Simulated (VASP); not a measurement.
# W3Cl in VASP: single point with PBE

Aim: the single point of W3Cl with PBE.

Program: VASP 6.6.1. These are calculated values, not measurements. Logs are shortened: lines on timing, memory, paths and dates and some standing lists are left out, and cuts for length are marked.

### Step 1. The cell of the first run

The cell holds a slab with vacuum, 4 atoms: a = 2.855 Å, b = 2.855 Å, c = 20.197 Å, α = 90.00°, β = 90.00°, γ = 120.00°.

### Step 2. Single point, PBE

INCAR reads:

```
SYSTEM = W3Cl
ALGO = Normal
DIPOL = 0.5 0.5 0.370
EDIFF = 1E-6
ENCUT = 400
GGA = PE
GGA_COMPAT = .FALSE.
IDIPOL = 3
ISIF = 2
ISMEAR = 0
LASPH = .TRUE.
LCHARG = .FALSE.
LDIPOL = .TRUE.
LREAL = .FALSE.
LWAVE = .FALSE.
NBANDS = 32
NELM = 120
NELMDL = -8
PREC = Accurate
SIGMA = 0.1
```

KPOINTS reads:

```
k-points
0
G
  9 9 1
  0 0 0
```

POSCAR reads:

```
W3Cl
1.0
    2.8547213223      0.0000000000      0.0000000000
   -1.4273606611      2.4722611858      0.0000000000
    0.0000000000      0.0000000000     20.1973423488
W Cl
3 1
Direct
    0.6666666667      0.3333333333      0.1980458583
    0.3333333333      0.6666666666      0.3143385345
    0.0000000000      0.0000000000      0.4306181575
    0.3333333333      0.1666666666      0.5387551879
```

Potentials or basis: VASP PAW PBE potentials, release 64 (W_sv, Cl).

Run with:

```console
$ cat potpaw_PBE.64/W_sv/POTCAR potpaw_PBE.64/Cl/POTCAR > POTCAR
$ mpirun -np 1 vasp_std > vasp.out
```

OUTCAR:

```text
SYSTEM = W3Cl
   EDIFF = 1E-6
   ENCUT = 400
   GGA = PE
   ISIF = 2
   ISMEAR = 0
   LASPH = .TRUE.
   LREAL = .FALSE.
   NELM = 120
   NELMDL = -8
   PREC = Accurate

 ion  position               nearest neighbor table
   1  0.667  0.333  0.198-   2 2.87   2 2.87   2 2.87
   2  0.333  0.667  0.314-   3 2.87   3 2.87   3 2.87   1 2.87   1 2.87   1 2.87
   3  0.000  0.000  0.431-   4 2.33   2 2.87   2 2.87   2 2.87
   4  0.333  0.167  0.539-   3 2.33

  LATTYP: Found a hexagonal cell.
 ALAT       =     2.8547213223
 C/A-ratio  =     7.0750662038

  Lattice vectors:

 A1 = (   2.8547213223,   0.0000000000,   0.0000000000)
 A2 = (  -1.4273606611,   2.4722611858,   0.0000000000)
 A3 = (   0.0000000000,   0.0000000000,  20.1973423488)

Analysis of symmetry for initial positions (statically):
=====================================================================
 Subroutine PRICEL returns:
 Original cell was already a primitive cell.

 Routine SETGRP: Setting up the symmetry group for a
 hexagonal supercell.

 Subroutine GETGRP returns: Found  2 space group operations
 (whereof  2 operations were pure point group operations)
 out of a pool of 24 trial point group operations.

The static configuration has the point symmetry C_1h.

Analysis of symmetry for dynamics (positions and initial velocities):
=====================================================================
 Subroutine PRICEL returns:
 Original cell was already a primitive cell.

 Routine SETGRP: Setting up the symmetry group for a
 hexagonal supercell.

 Subroutine GETGRP returns: Found  2 space group operations
 (whereof  2 operations were pure point group operations)
 out of a pool of 24 trial point group operations.

The dynamic configuration has the point symmetry C_1h.

 Subroutine INISYM returns: Found  2 space group operations
 (whereof  2 operations are pure point group operations),
 and found     1 'primitive' translations

----------------------------------------------------------------------------------------

                                     Primitive cell

  volume of cell :     142.5451

  direct lattice vectors                    reciprocal lattice vectors
     2.854721322  0.000000000  0.000000000     0.350296890  0.202244004  0.000000000
[... 92 lines left out ...]
   NSW    =      0    number of steps for IOM
   IBRION =     -1    ionic relax: 0-MD 1-quasi-New 2-CG
   NFREE  =      0    steps in history (QN), initial steepest desc. (CG)
   ISIF   =      2    stress and relaxation
   ISYM   =      2    0-nonsym 1-usesym 2-fastsym
   POTIM  = 0.5000    time-step for ionic-motion
   TEBEG  =    0.0;   TEEND  =   0.0 temperature during run
   PSTRESS=    0.0 pullay stress
   NELECT =      49.0000    total number of electrons
   NUPDOWN=      -1.0000    fix difference up-down
   EMIN   =  10.00;   EMAX   =-10.00  energy-range for DOS
   EFERMI =   0.00;   METHOD = LEGACY
   ISMEAR =     0;   SIGMA  =   0.10  broadening in eV -4-tet -1-fermi 0-gaus
   EFERMI_NEDOS =   21; number of points for ismear=-14 and -15
   IALGO  =     38    algorithm
   IMIX   =      4    mixing-type and parameters
     AMIX     =   0.40;   BMIX     =  1.00
     AMIX_MAG =   1.60;   BMIX_MAG =  1.00
  volume/ion in A,a.u.               =      35.64       240.49
  Fermi-wavevector in a.u.,A,eV,Ry     =   1.146805  2.167146 17.893849  1.315161
  Thomas-Fermi vector in A             =   2.283487
   LORBIT       =      0    0 simple, 1 ext, 2 COOP (PROOUT), +10 PAW based schemes
   GGA     = PE    functional components
   LHFCALC =     F    Hartree Fock is set to
   AEXX    =    0.0000 exact exchange contribution
   IVDW    =     0    specifies the selected vdW correction
   LEPSILON=     F    determine dielectric tensor
   LRPA    =     F    only Hartree local field effects (RPA)
 non-spin polarized calculation
 Gauss-broadening in eV      SIGMA  =   0.10
  energy-cutoff  :      400.00
  volume of cell :      142.55
 maximum number of plane-waves:      2611
   NGX =  9   NGY =  9   NGZ = 65

 dipolmoment           0.000000      0.000000      0.353535 electrons x Angstroem

 number of electron      48.9999999 magnetization

 dipolmoment           0.000000      0.000000     -0.000866 electrons x Angstroem

 Free energy of the ion-electron system (eV)
  ---------------------------------------------------
  ext. energy  EPLUGINS =         0.00000000
  ---------------------------------------------------
  free energy    TOTEN  =       -37.62304375 eV

  energy without entropy =      -37.58531716  energy(sigma->0) =      -37.60418045

 E-fermi :   1.7176     XC(G=0):  -6.6831

 val. band max:        1.7082833635   @ k =   0.1111   0.0000   0.0000
 cond. band min:       1.7204292178   @ k =   0.2222   0.1111   0.0000
 fundamental gap:      0.0121458543
 Fermi energy:         1.7176361437

 k-point     1 :       0.0000    0.0000    0.0000
  band No.  band energies     occupation
      1     -72.4285      2.00000
      2     -72.0247      2.00000
      3     -71.9604      2.00000
      4     -36.9266      2.00000
      5     -36.4959      2.00000
      6     -36.1891      2.00000
[... 829 lines left out ...]
     31       6.3392      0.00000
     32       8.5887      0.00000

 [... further k-points ...]

------------------------ aborting loop because EDIFF is reached ----------------------------------------

 vacuum level on the upper side and lower side of the slab       (xc-potential included)        -0.154        -0.152

  FORCE on cell =-STRESS in cart. coord.  units (eV):
  Direction    XX          YY          ZZ          XY          YZ          ZX
  --------------------------------------------------------------------------------------
  -------------------------------------------------------------------------------------
  Total       -0.0376975     -0.8327979     -0.2990881      0.6885772      0.2827714      0.4897737
  in kB       -0.4237124     -9.3604759     -3.3616882      7.7394642      3.1782916      5.5049542
  external PRESSURE =      -4.3819589 kB  Pullay stress =       0.0000000 kB

 VOLUME and BASIS-vectors are now :
 -----------------------------------------------------------------------------
  energy-cutoff  :      400.00
  volume of cell :      142.55
      direct lattice vectors                 reciprocal lattice vectors
     2.854721322  0.000000000  0.000000000     0.350296890  0.202244004  0.000000000
    -1.427360661  2.472261186  0.000000000     0.000000000  0.404488007  0.000000000
     0.000000000  0.000000000 20.197342349     0.000000000  0.000000000  0.049511465

 POSITION                                       TOTAL-FORCE (eV/Angst)
 -----------------------------------------------------------------------------------
      1.42736      0.82409      4.00000         0.048265      0.027866      0.091684
      0.00000      1.64817      6.34880        -0.167210     -0.096539     -0.057962
      0.00000      0.00000      8.69734        -0.029643     -0.017114     -0.057769
      0.71368      0.41204     10.88142         0.148588      0.085787      0.024047
 -----------------------------------------------------------------------------------
    total drift:                                0.000033      0.000019      0.000110

  FREE ENERGIE OF THE ION-ELECTRON SYSTEM (eV)
  ---------------------------------------------------
  free  energy   TOTEN  =       -37.6230437465 eV

  energy  without entropy=      -37.5853171624  energy(sigma->0) =      -37.60418045

 vacuum level on the upper side and lower side of the slab         6.645         6.623
```

OSZICAR:

```text
N       E                     dE             d eps       ncg     rms          rms(c)
DAV:   1     0.489583319423E+03    0.48958E+03   -0.26681E+04  1896   0.122E+03
DAV:   2    -0.168239428765E+02   -0.50641E+03   -0.49310E+03  1864   0.409E+02
DAV:   3    -0.393692313124E+02   -0.22545E+02   -0.21335E+02  1992   0.861E+01
[... 22 lines left out ...]
DAV:  26    -0.376230137966E+02   -0.16408E-04   -0.16157E-06  1320   0.757E-03    0.257E-03
DAV:  27    -0.376230287334E+02   -0.14937E-04   -0.47446E-07  1216   0.368E-03    0.199E-03
DAV:  28    -0.376230372489E+02   -0.85155E-05   -0.26454E-07  1152   0.302E-03    0.156E-03
DAV:  29    -0.376230421985E+02   -0.49496E-05   -0.19624E-07  1112   0.194E-03    0.109E-03
DAV:  30    -0.376230436305E+02   -0.14320E-05   -0.15331E-07  1104   0.166E-03    0.496E-04
DAV:  31    -0.376230437465E+02   -0.11606E-06   -0.36241E-08   872   0.957E-04
   1 F= -.37623044E+02 E0= -.37604180E+02  d E =-.377266E-01
```

stdout:

```text
POSCAR found type information on POSCAR W Cl
 POSCAR found :  2 types and       4 ions
 scaLAPACK will be used
 LDA part: xc-table for (Slater+PW92), standard interpolation
 POSCAR, INCAR and KPOINTS ok, starting setup
 FFT: planning ... GRIDC
 FFT: planning ... GRID_SOFT
 FFT: planning ... GRID
 WAVECAR not read
 entering main loop
```

Run time: 2.9 min. Hardware: 1 thread of Intel Xeon 8481C, shared host; peak memory 0.26 GiB.

Results:

```yaml
Free_energy: -37.6230 eV
Largest_force: 0.202 eV/Å
Band_gap_on_the_k_mesh: zero (an odd number of electrons rules out a gap without spin polarisation)
```

Forces in eV/Å, atoms in the order of the input:
```
W    0.048  0.028  0.092
W   -0.167 -0.097 -0.058
W   -0.030 -0.017 -0.058
Cl   0.149  0.086  0.024
```

Levels at points of the mesh, in eV from the Fermi level:
| k point | band 20 | band 21 | band 22 | band 23 | band 24 | band 25 | band 26 | band 27 | band 28 | band 29 |
| --- | --- | --- | --- | --- | --- | --- | --- | --- | --- | --- |
| (0.00, 0.00, 0.00) | -1.05 | -0.69 | -0.39 | -0.39 | -0.11 | -0.07 | 0.02 | 0.19 | 0.37 | 2.06 |

Caveat: spin-orbit coupling is left out, which moves the levels of the heavy elements.
